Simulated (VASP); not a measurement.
## ZnSn: pressure against volume scale, fitted and tested on a withheld row

System: ZnSn, 1 Sn and 1 Zn in the cell, space group P-6m2. It takes the structure of a Materials Project entry for MgZn (space group 187 there), with some of its atoms replaced by other elements, volume scaled by an estimate. From the study “A VASP study of ZnSn (AM05): structure first, properties next”.

Method: AM05; plane waves and PAW (Sn_d, Zn); invented cell; AM05; plane waves and PAW (Sn_d, Zn); invented cell (VASP 6.6.1). Settings shared by all rows: PAW datasets (Sn_d, Zn), PAW release PBE 64, 7×7×4 k-mesh, ENCUT 400 eV, ISMEAR 0, SIGMA 0.05 eV. The k-sampling is coarse for a metal, so the Fermi level, pressures and the shape of the cell carry errors. All values are for a static lattice at zero temperature.

The table, with one value held back:

| volume scale | pressure (GPa) |
| --- | --- |
| 0.94 | 4.359 |
| 0.96 | 2.715 |
| 0.98 | 1.257 |
| 1 | -0.041 |
| 1.02 | -1.178 |
| 1.04 | ? |
| 1.06 | -3.053 |

Choose a law, fit it, and give the withheld pressure (volume scale = 1.04).

**Law.** The bulk modulus is B = −dP/d ln V, and it changes with volume, so the pressure is fitted as a parabola in u = ln(V/1). In symbols, P = c0 + c1 u + c2 u², with pressure in GPa.

**Fit.** Least squares on 6 rows gives c0 = -0.039839, c1 = -61.0513 and c2 = 161.105.

| volume scale | u | computed | fit | computed − fit |
| --- | --- | --- | --- | --- |
| 0.94 | -0.061875 | 4.359 | 4.3545 | 0.0045 |
| 0.96 | -0.040822 | 2.715 | 2.7209 | -0.0059 |
| 0.98 | -0.020203 | 1.257 | 1.2593 | -0.0023 |
| 1 | 0 | -0.041 | -0.0398 | -0.0012 |
| 1.02 | 0.019803 | -1.178 | -1.1856 | 0.0076 |
| 1.06 | 0.058269 | -3.053 | -3.0502 | -0.0028 |

At V = 1, where u = 0, the slope gives B = −dP/d ln V = 61.1 GPa. The fit crosses zero pressure at u = -6.5e-4, V = 0.9993.

Shape and fractional positions are held, so this modulus can lie above that of a cell free to relax.

**Prediction.** At volume scale = 1.04, u = 0.039221, so the law predicts -2.1865 GPa. The computed value is -2.200 GPa, 0.0135 below the prediction (0.6 % of it). The row lies between fitted rows, so this is an interpolation. The miss is 2.9 times the rms residual of the fit, 0.0046.

Wall times in the study that this comes from, which may hold more runs than are used here (VASP, SCF, AM05, ZnSn, 2 atoms, k-mesh 7×7×4, cutoff 400 eV): 5 runs, 15 to 23 s each, on 1 MPI rank of AMD EPYC 7R43 (Zen 3), shared host.

[Hosts, paths, dates, database ids (printed as entryN), source tags and the programs' standing remarks are cut or masked in the printed files.]

[A measured line is paired with the nearest computed mode of its activity, which favours agreement.]

[In band tables of VASP the shares of atoms and orbitals are scaled to a sum of 1 inside the atoms' spheres.]
